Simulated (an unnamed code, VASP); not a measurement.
# BaTe in two plane-wave programs

Aim: how closely do two programs agree when they are given the same cell, functional and k mesh? The cell comes out of the VASP series on this material, whose earlier steps may have relaxed, scaled or displaced it; both programs get it as it stands.

Method: plane waves, with VASP 6.6.1 beside it; single point at LDA, single point at LDA, spin-orbit coupling and band structure at LDA, in the unnamed code.

### 1. The structure

It takes space group Pm-3m (No. 221, cubic). Conventional cell: a = 4.262 Å, b = 4.262 Å, c = 4.262 Å, α = 90.00°, β = 90.00°, γ = 90.00°. Nearest to Ba lie 8 Te at 3.69 Å. Nearest to Te lie 8 Ba at 3.69 Å. Farther neighbours and most contacts between anions are not listed.

### 2. The unnamed code: single point, LDA

The unnamed code runs on its default PAW (the set named soft_2) files.

A single point gives forces, pressure and levels at one fixed geometry, so differences don't come from the geometry; what else differs is listed under the comparison.

Input file input.yaml:

```yaml
crystal:
  lattice:
    - [4.262466, 0.0, 0.0]
    - [0.0, 4.262466, 0.0]
    - [0.0, 0.0, 4.262466]
  atoms:
    - { symbol: Ba, position: [0.0, 0.0, 0.0] }
    - { symbol: Te, position: [0.5, 0.5, 0.5] }
hamiltonian:
  xc: lda
  pseudopotentials: { kind: paw }
kpoints:
  mp_grid: { grid: [6, 6, 6] }
scf:
  occupations: { method: gaussian, width: 0.02 }
  n_extra_bands: 4
output:
  forces: true
  stress: true
  eigenvalues: true
```

Launch:

```bash
$ dft run input.yaml --threads 2 --pin off --max-ram 4608MiB --backend cpu --events-out ev --progress --plain --runs-dir out
```

Numbers of over 12 decimals in the logs are rounded to 6 here.

What it wrote:

```text
scf.n_extra_bands = 4 over 13 filled bands (N_el = 26.0): the run solves 17 bands
Engine: dft, x86_64-unknown-linux-gnu
Pseudopotentials: kind: paw
Pseudopotential: Ba, paw, valence charge 10, recommended cutoff 420 eV (normal), Ba.paw
Pseudopotential: Te, paw, valence charge 16, recommended cutoff 420 eV (normal), Te.paw
Functional definition: SPW92
  exchange = slater_x
  correlation = pw_c
Crystal: 2 atoms, lattice volume = 77.443 Å³
Basis set: ecut = 420 eV, 1503 PW (Γ)
Bands: 17, of which v1, the nominal top of the filled ones, is band 13 counted from 1 (12 counted from 0)
Symmetry: 48 space group operations
Space group: Pm-3m (ITA 221), of the structure as read, at distance tolerance 4.3e-5 Å
k-points: 20 of 216
Non-local potential: Ba, projectors of the file, l = 0: 3, l = 1: 2, l = 2: 2, l = 3: 2
Non-local potential: Te, projectors of the file, l = 0: 2, l = 1: 2, l = 2: 2, l = 3: 2
PAW form: soft (Blöchl's): semilocal exchange-correlation on the pseudo side does not see the compensation charge
PAW frozen core: Ba, regenerated for the run's functional, and the local potential with it (the file was generated under x = pbe(κ = 0.804, μ = 0.219515), c = pbe(β = 0.066725))
PAW frozen core: Te, regenerated for the run's functional, and the local potential with it (the file was generated under x = pbe(κ = 0.804, μ = 0.219515), c = pbe(β = 0.066725))
PAW one-centre angular grid: Ba, 194 points (default); XC on 64 Gauss nodes
PAW one-centre angular grid: Te, 590 points (default); XC on 64 Gauss nodes
Initial density: superposition of atomic densities (neutral atoms: chi_scale 0, normalization atom), corrected by the library's trained network
Initial wavefunctions: pseudopotential atomic-orbital guess
Functional: x = slater, c = lda
SCF iter   1: F=—  HF=-12610.097091 eV  |F-HF|=—  |Δ(HF+E_count)|=         —  Δρ=3.97e-3  dr2=4.48e-3  ethr=1.77e-3  ⟨swp⟩=9.9  Hψ=2278  notcnv=0
preconditioner: auto → Resta (q_TF=auto, 2.275 Å⁻¹)  ε∞=3.1  [insulator: Δε(μ)=0.776 eV  Ē_g=10.968 eV  σ=0.020 eV  W_gap=1.00  n_scr=18 (ndim 8)  ℏωp=15.8 eV  f_vac=0.000  D(μ)=0.00/eV (n_scr^D=0)  ε∞_Penn≈3.1]
SCF iter   2: F=—  HF=-12610.096600 eV  |F-HF|=—  |Δ(HF+E_count)|=   4.91e-4  Δρ=2.01e-3  dr2=1.33e-3  ethr=1.72e-5  ⟨swp⟩=2.5  Hψ=781  notcnv=0
SCF iter   3: F=—  HF=-12610.096868 eV  |F-HF|=—  |Δ(HF+E_count)|=   2.67e-4  Δρ=3.32e-4  dr2=9.30e-5  ethr=5.10e-6  ⟨swp⟩=2.4  Hψ=671  notcnv=0
SCF iter   4: F=—  HF=-12610.096848 eV  |F-HF|=—  |Δ(HF+E_count)|=   1.96e-5  Δρ=1.09e-4  dr2=9.40e-6  ethr=3.58e-7  ⟨swp⟩=2.0  Hψ=600  notcnv=0
SCF iter   5: F=—  HF=-12610.096849 eV  |F-HF|=—  |Δ(HF+E_count)|=   1.41e-6  Δρ=3.49e-5  dr2=1.63e-6  ethr=3.62e-8  ⟨swp⟩=1.1  Hψ=353  notcnv=0
SCF iter   6: F=—  HF=-12610.096849 eV  |F-HF|=—  |Δ(HF+E_count)|=   6.03e-8  Δρ=8.33e-6  dr2=1.44e-7  ethr=6.28e-9  ⟨swp⟩=2.0  Hψ=400  notcnv=0
SCF iter   7: F=-12610.096849 eV  HF=-12610.096849 eV  |F-HF|=1.78e-9  |Δ(HF+E_count)|=   4.58e-8  Δρ=1.07e-6  dr2=2.19e-9  ethr=3.85e-10  ⟨swp⟩=5.8  Hψ=1625  notcnv=0
SCF 1 converged in 7 iterations: F = -12610.096849 eV  dr2 = 2.19e-9
  greatest PAW one-centre occupation: 0.999 electrons in one spin orbital (limit 2), on the Te atom at site 1 (counted from 0), in its partial waves of l = 2
SCF converged after 7 iterations
Free energy (F): -12610.096849 eV
Harris-Foulkes:  -12610.096849 eV  (|F-HF|=1.78e-9)
Internal energy: -12610.096849 eV  (E = F + TS)
E sigma→0 (E₀):  -12610.096849 eV
Fermi energy:    8.464769 eV
--- Per-component energies (eV) ---
  E_band       = -308.751788
  E_kinetic    = 350.002533
  E_local      = -1684.349882  (includes V_loc(G=0)·N_el)
  E_nonlocal   = -244.550722
  E_hartree    = 966.844428
  E_xc         = -291.133677
  E_vxc        = -241.274676  (∫ρ·V_xc dr)
  E_paw        = -9568.264718  (= ΣΔE_a)
  E_vpaw       = -422.269890  (= ΣTr[D̂ρ^β])
  E_aug_tail   = -0.000220  (compensation charges beyond the density's cutoff)
  E_ewald      = -2139.605768
  E_core_change = 0.961177  (= ΣΔE_core)
  E_smearing   = -0.000000  (= −TS)
  E_closure    = -0.000000  (closes the sum)
  Σ components = -12610.096849   (vs F -12610.096849, Δ=0.00e0)
--- Forces (eV/Å), atoms counted from 1 ---
  atom   1  Ba     0.00000000     0.00000000     0.00000000
  atom   2  Te     0.00000000    -0.00000000     0.00000000
  max |Σ_I F_I| component: 5.98e-30 eV/Å
--- Stress (GPa, compression-positive) ---
       -3.314293       0.000000       0.000000
        0.000000      -3.314293       0.000000
        0.000000       0.000000      -3.314293
  P = ⅓ Tr σ = -3.3143 GPa (-33.143 kbar)
--- Band table (eV; the first three rows and the last of 20) ---
  k-point 0: bands = [... 9 lower, -2.3156, 7.7349, 7.7349, 7.7349, 8.8498, 8.8498, 10.2679, 12.6886]
  k-point 1: bands = [... 9 lower, -2.1240, 6.5537, 7.6180, 7.6180, 8.9978, 9.6593, 11.3192, 12.7365]
  k-point 2: bands = [... 9 lower, -1.7560, 5.2505, 7.3873, 7.3873, 9.3698, 11.2325, 12.7620, 12.9634]
  k-point 19: bands = [... 9 lower, -1.4145, 5.2512, 5.2512, 5.2512, 12.7310, 12.7310, 12.7310, 14.3844]
```

Run time: 0.81 s. Hardware: 2 threads of Intel Xeon Platinum 8375C at 2.90GHz (Ice Lake), shared host; peak memory 0.4 GiB.

The column dr2 measures how far the density is from self-consistency, as an energy; F and HF (Harris–Foulkes) agree once it is small.

The run ends at a pressure of -3.31 GPa.

### 3. VASP: single point, LDA

The same cell, functional (in two slightly different forms), mesh and smearing now go to VASP, with its own data sets and cutoff.

Lines of VASP's logs that name or quote its potential files are left out.

Input file INCAR:

```
SYSTEM = BaTe
PREC = Accurate
ENCUT = 400
EDIFF = 1E-08
NELM = 100
ISMEAR = 0
SIGMA = 0.02
LREAL = .FALSE.
ALGO = Normal
GGA = CA
NBANDS = 14
LORBIT = 11
LWAVE = .FALSE.
LCHARG = .FALSE.
KPAR = 4
```

Input file POSCAR:

```
BaTe
1.0
    4.2624660000      0.0000000000      0.0000000000
    0.0000000000      4.2624660000      0.0000000000
    0.0000000000      0.0000000000      4.2624660000
Ba Te
1 1
Direct
    0.0000000000      0.0000000000      0.0000000000
    0.5000000000      0.5000000000      0.5000000000
```

Input file KPOINTS:

```
Automatic mesh
0
Gamma
6 6 6
0 0 0
```

Input file KPOINTS_OPT:

```
points round the band edges
26
Reciprocal
  0.5000000000   0.5000000000   0.0000000000 1
  0.0000000000   0.0000000000   0.0000000000 1
  0.4945728597   0.5000000000   0.0000000000 1
  0.5054271403   0.5000000000   0.0000000000 1
  0.5000000000   0.4945728597   0.0000000000 1
  0.5000000000   0.5054271403   0.0000000000 1
  0.5000000000   0.5000000000  -0.0054271403 1
  0.5000000000   0.5000000000   0.0054271403 1
  0.4796482240   0.5000000000   0.0000000000 1
  0.5203517760   0.5000000000   0.0000000000 1
  0.5000000000   0.4796482240   0.0000000000 1
  0.5000000000   0.5203517760   0.0000000000 1
  0.5000000000   0.5000000000  -0.0203517760 1
  0.5000000000   0.5000000000   0.0203517760 1
 -0.0054271403   0.0000000000   0.0000000000 1
  0.0054271403   0.0000000000   0.0000000000 1
  0.0000000000  -0.0054271403   0.0000000000 1
  0.0000000000   0.0054271403   0.0000000000 1
  0.0000000000   0.0000000000  -0.0054271403 1
  0.0000000000   0.0000000000   0.0054271403 1
 -0.0203517760   0.0000000000   0.0000000000 1
  0.0203517760   0.0000000000   0.0000000000 1
  0.0000000000  -0.0203517760   0.0000000000 1
  0.0000000000   0.0203517760   0.0000000000 1
  0.0000000000   0.0000000000  -0.0203517760 1
  0.0000000000   0.0000000000   0.0203517760 1
```

Potentials, in the order of the species: Ba_sv and Te (LDA family, release 64).

Launch:

```bash
$ mpirun -np 4 vasp_std
```

What it wrote:

```text
[banner, memory and clock lines left out]
running    4 mpi-ranks, on    1 nodes
 distrk:  each k-point on    1 cores,    4 groups
 distr:  one band on    1 cores,    1 groups

 POSCAR found type information on POSCAR BaTe
 POSCAR found :  2 types and       2 ions
 LDA part: xc-table for (Slater(with rela. corr.)+CA(PZ))
 , standard interpolation
 POSCAR, INCAR and KPOINTS ok, starting setup
 FFT: planning ... GRIDC
 FFT: planning ... GRID_SOFT
 FFT: planning ... GRID
 WAVECAR not read
 entering main loop
       N       E                     dE             d eps       ncg     rms          rms(c)
DAV:   1     0.691270332818E+02    0.69127E+02   -0.54799E+03   560   0.787E+02
DAV:   2    -0.523429784184E+01   -0.74361E+02   -0.69185E+02   736   0.147E+02
DAV:   3    -0.934191231255E+01   -0.41076E+01   -0.40812E+01   750   0.373E+01
DAV:   4    -0.946274355542E+01   -0.12083E+00   -0.12081E+00   732   0.657E+00
DAV:   5    -0.946528788121E+01   -0.25443E-02   -0.25443E-02   772   0.806E-01    0.369E+00
DAV:   6    -0.933209689506E+01    0.13319E+00   -0.12032E-01   704   0.201E+00    0.233E+00
DAV:   7    -0.931153123309E+01    0.20566E-01   -0.86237E-02   718   0.165E+00    0.705E-01
DAV:   8    -0.931089806315E+01    0.63317E-03   -0.16177E-02   656   0.678E-01    0.167E-01
DAV:   9    -0.931086460905E+01    0.33454E-04   -0.13378E-03   668   0.224E-01    0.693E-02
DAV:  10    -0.931075683095E+01    0.10778E-03   -0.28705E-04   662   0.111E-01    0.166E-02
DAV:  11    -0.931076512787E+01   -0.82969E-05   -0.74846E-05   712   0.422E-02    0.177E-02
DAV:  12    -0.931075840364E+01    0.67242E-05   -0.14275E-05   686   0.205E-02    0.486E-03
DAV:  13    -0.931075804851E+01    0.35513E-06   -0.15877E-06   688   0.573E-03    0.261E-03
DAV:  14    -0.931075800221E+01    0.46304E-07   -0.14612E-07   744   0.176E-03    0.980E-04
DAV:  15    -0.931075800156E+01    0.64324E-09   -0.14547E-08   620   0.679E-04
   1 F= -.93107580E+01 E0= -.93107580E+01  d E =-.241164E-27
 Start KPOINTS_OPT (optional k-point list driver)
k-point batch [1-20\26]
       N       E                     dE             ncg
DAV:   1    -0.495600396515E+03   -0.63301E+04      560
DAV:   2    -0.199261467492E+04   -0.14970E+04      766
DAV:   3    -0.207300385809E+04   -0.80389E+02      758
DAV:   4    -0.207455837224E+04   -0.15545E+01      738
DAV:   5    -0.207458874519E+04   -0.30373E-01      774
DAV:   6    -0.207458929116E+04   -0.54597E-03      726
DAV:   7    -0.207458931190E+04   -0.20740E-04      730
DAV:   8    -0.207458931272E+04   -0.82635E-06      578
DAV:   9    -0.207458931276E+04   -0.31338E-07      546
DAV:  10    -0.207458931276E+04   -0.20473E-08      484
k-point batch [21-26\26]
       N       E                     dE             ncg
DAV:   1     0.332399944301E+04   -0.28187E+03      168
DAV:   2     0.284975310802E+04   -0.47425E+03      228
DAV:   3     0.282428278635E+04   -0.25470E+02      206
DAV:   4     0.282373312338E+04   -0.54966E+00      210
DAV:   5     0.282372546069E+04   -0.76627E-02      216
DAV:   6     0.282372542850E+04   -0.32193E-04      204
DAV:   7     0.282372542828E+04   -0.21248E-06      216
DAV:   8     0.282372542828E+04   -0.88266E-09      132
```

From OUTCAR (step 3):

```text
ion  position               nearest neighbor table
   1  0.000  0.000  0.000-   2 3.69   2 3.69   2 3.69   2 3.69   2 3.69   2 3.69   2 3.69   2 3.69

  LATTYP: Found a simple cubic cell.
 ALAT       =     4.2624660000

 Subroutine GETGRP returns: Found 48 space group operations
 (whereof 48 operations were pure point group operations)

The static configuration has the point symmetry O_h .

 Found     20 irreducible k-points:

   k-points           NKPTS =     20   k-points in BZ     NKDIM =     20   number of bands    NBANDS=     14

   dimension x,y,z NGX =    28 NGY =   28 NGZ =   28
   dimension x,y,z NGXF=    56 NGYF=   56 NGZF=   56

   ENCUT  =  400.0 eV  29.40 Ry    5.42 a.u.   6.95  6.95  6.95*2*pi/ulx,y,z

   NELECT =      16.0000    total number of electrons

 k-points in reciprocal lattice and weights: Automatic mesh
   0.00000000  0.00000000  0.00000000       0.005
   0.16666667  0.00000000  0.00000000       0.028
   0.33333333  0.00000000  0.00000000       0.028
   0.50000000  0.00000000  0.00000000       0.014
   0.16666667  0.16666667  0.00000000       0.056
   0.33333333  0.16666667  0.00000000       0.111
   0.50000000  0.16666667  0.00000000       0.056
   0.33333333  0.33333333  0.00000000       0.056
   0.50000000  0.33333333  0.00000000       0.056
[...]
0.50000000  0.50000000  0.33333333       0.028
   0.50000000  0.50000000  0.50000000       0.005

 average (electrostatic) potential at core
       1 -35.8314       2 -90.3576

 E-fermi :   3.7662

 k-point     1 :       0.0000    0.0000    0.0000
  band No.  band energies     occupation
    ...
      4      -9.4734      2.00000
      5      -6.8019      2.00000
      6       3.2424      2.00000
      7       3.2424      2.00000
      8       3.2424      2.00000
      9       4.2792      0.00000
     10       4.2792      0.00000
     11       5.7554      0.00000
     12       8.1058      0.00000
     13       8.1058      0.00000
    ...

 k-point     2 :       0.1667    0.0000    0.0000
  band No.  band energies     occupation
    ...
      4      -9.4606      2.00000
      5      -6.6098      2.00000
      6       2.0316      2.00000
      7       3.1124      2.00000
      8       3.1124      2.00000
      9       4.4294      0.00000
     10       5.1245      0.00000
     11       6.8139      0.00000
     12       8.1928      0.00000
     13       8.2151      0.00000
    ...

 k-point     3 :       0.3333    0.0000    0.0000
  band No.  band energies     occupation
    ...
      4      -9.4348      2.00000
      5      -6.2386      2.00000
      6       0.7145      2.00000
      7       2.8592      2.00000
      8       2.8592      2.00000
      9       4.8016      0.00000
     10       6.7385      0.00000
     11       8.2418      0.00000
     12       8.3862      0.00000
     13       8.6311      0.00000
    ...

  Total       -1.3775650     -1.3775650     -1.3775650      0.0000000      0.0000000     -0.0000000
  in kB      -28.4996739    -28.4996739    -28.4996739      0.0000000      0.0000000     -0.0000000
  external PRESSURE =     -28.4996739 kB  Pullay stress =       0.0000000 kB

  energy-cutoff  :      400.00
  volume of cell :       77.44
      direct lattice vectors                 reciprocal lattice vectors
     4.262466000  0.000000000  0.000000000     0.234605977  0.000000000  0.000000000
     0.000000000  4.262466000  0.000000000     0.000000000  0.234605977  0.000000000
     0.000000000  0.000000000  4.262466000     0.000000000  0.000000000  0.234605977

 POSITION                                       TOTAL-FORCE (eV/Angst)
 -----------------------------------------------------------------------------------
      0.00000      0.00000      0.00000         0.000000      0.000000      0.000000
      2.13123      2.13123      2.13123         0.000000      0.000000      0.000000
 -----------------------------------------------------------------------------------
    total drift:                               -0.000000      0.000000      0.000000

  FREE ENERGIE OF THE ION-ELECTRON SYSTEM (eV)
  ---------------------------------------------------
  free  energy   TOTEN  =        -9.3107580016 eV

  energy  without entropy=       -9.3107580016  energy(sigma->0) =       -9.31075800

 total charge
# of ion       s       p       d       tot
------------------------------------------
    1        2.007   5.582   0.266   7.855
    2        1.353   2.088   0.006   3.447
--------------------------------------------------
tot          3.360   7.670   0.272  11.302

[... 3 further parts left out ...]
```

The run ends at a pressure of -2.85 GPa.

### 4. Comparison

Known differences besides the PAW data sets themselves: the two LDA forms differ slightly; the data sets hold 26 valence electrons in the unnamed code (default PAW (the set named soft_2) files) and 16 in VASP; the cutoff is 420 eV in the unnamed code and 400 eV in VASP; the unnamed code makes its cores anew for this functional, VASP keeps those of its LDA data sets. Total energies have different zeros and are not compared.

Both answers:

```csv
quantity,unnamed code,VASP,difference
pressure (GPa),-3.31,-2.85,-0.46
gap on the k mesh (eV),0.770,0.661,+0.109
```

### 5. What moves the difference

The difference is large enough to ask for its cause, so further runs change the set-up of one program at a time, as the table lists.

```csv
run,difference in gap on the k mesh (eV)
as above,0.11
"cores kept as stored, as VASP does, whose cores stay as stored",0.11
The unnamed code's larger PAW set (cutoff 430 eV),0.11
norm-conserving potentials (cutoff 1120 eV),0.11
```

Wall times of the further runs, in the table's order: the unnamed code 0.87 s, the unnamed code 1.1 s and the unnamed code 3 s, on 2 threads of Intel Xeon Platinum 8375C at 2.90GHz (Ice Lake), shared host.

### 6. The unnamed code: single point, LDA, spin-orbit coupling

With cell and atoms fixed, the geometry can't cause a difference; cores, projectors, grids and the points listed under the comparison can.

The cell comes out of the VASP series on this material, whose earlier steps may have relaxed, scaled or displaced it; both programs get it as it stands.

input.yaml, the sections that differ from step 2:

```yaml
hamiltonian:
  xc: lda
  pseudopotentials: { kind: paw_fr }
magnetization:
  noncollinear: true
  spin_orbit: true
scf:
  occupations: { method: gaussian, width: 0.02 }
  n_extra_bands: 8
output:
  forces: true
  stress: true
  eigenvalues: true
  write_density: true
  write_potential: true
  elf: true
  volumetric_format: npy
# crystal, kpoints: as in step 2
```

Launch:

```bash
$ dft run input.yaml --threads 2 --pin off --max-ram 4608MiB --backend cpu --events-out ev --progress --plain --runs-dir out
```

What it wrote:

```text
[...]
non-collinear run that drives no moment, with spin-orbit: no starting moment large enough to seed its density (crystal.atoms[].spin), no starting occupations that ask for one, no magnetisation constraint and no magnetic field, so the semilocal B_xc is pinned to zero
Crystal: 2 atoms, lattice volume = 77.443 Å³
Basis set: ecut = 420 eV, 1503 PW (Γ)
[...]
k-point 0: bands = [... 22 lower, 8.0244, 8.0244, 8.0244, 8.0244, 8.8494, 8.8494, 8.8494, 8.8494, ... 4 higher]
  k-point 1: bands = [... 22 lower, 7.4262, 7.4262, 7.8875, 7.8875, 8.9974, 8.9974, 9.6623, 9.6623, ... 4 higher]
  k-point 2: bands = [... 22 lower, 7.1455, 7.1455, 7.6213, 7.6213, 9.3695, 9.3695, 11.2312, 11.2312, ... 4 higher]
  k-point 19: bands = [... 22 lower, 5.3964, 5.3964, 5.3964, 5.3964, 12.3465, 12.3465, 12.9109, 12.9109, ... 4 higher]
[key lines of the parts left out:]
SCF converged after 8 iterations
Magnetization: |M| = 0.0000 μB,  M = (+0.0000, +0.0000, +0.0000) μB
Free energy (F): -12617.287890 eV
Fermi energy:    8.480238 eV
P = ⅓ Tr σ = -3.2930 GPa (-32.930 kbar)
```

The job ended after 4.7 s (2 threads; peak memory 0.6 GiB).

The run ends at a pressure of -3.29 GPa.

(Part 1 of 2 ends here.)

[Lines on the potential files, build, host, timing and source positions are cut from VASP's logs without a mark.]

[Logs are printed without paths, hosts, clocks, repeated set-up lines and the standing remarks that a program may print on its own settings, such as how far it seeks lower states.]

[Hosts, paths, dates, database ids (printed as entryN), source tags and the programs' standing remarks are cut or masked in the printed files.]
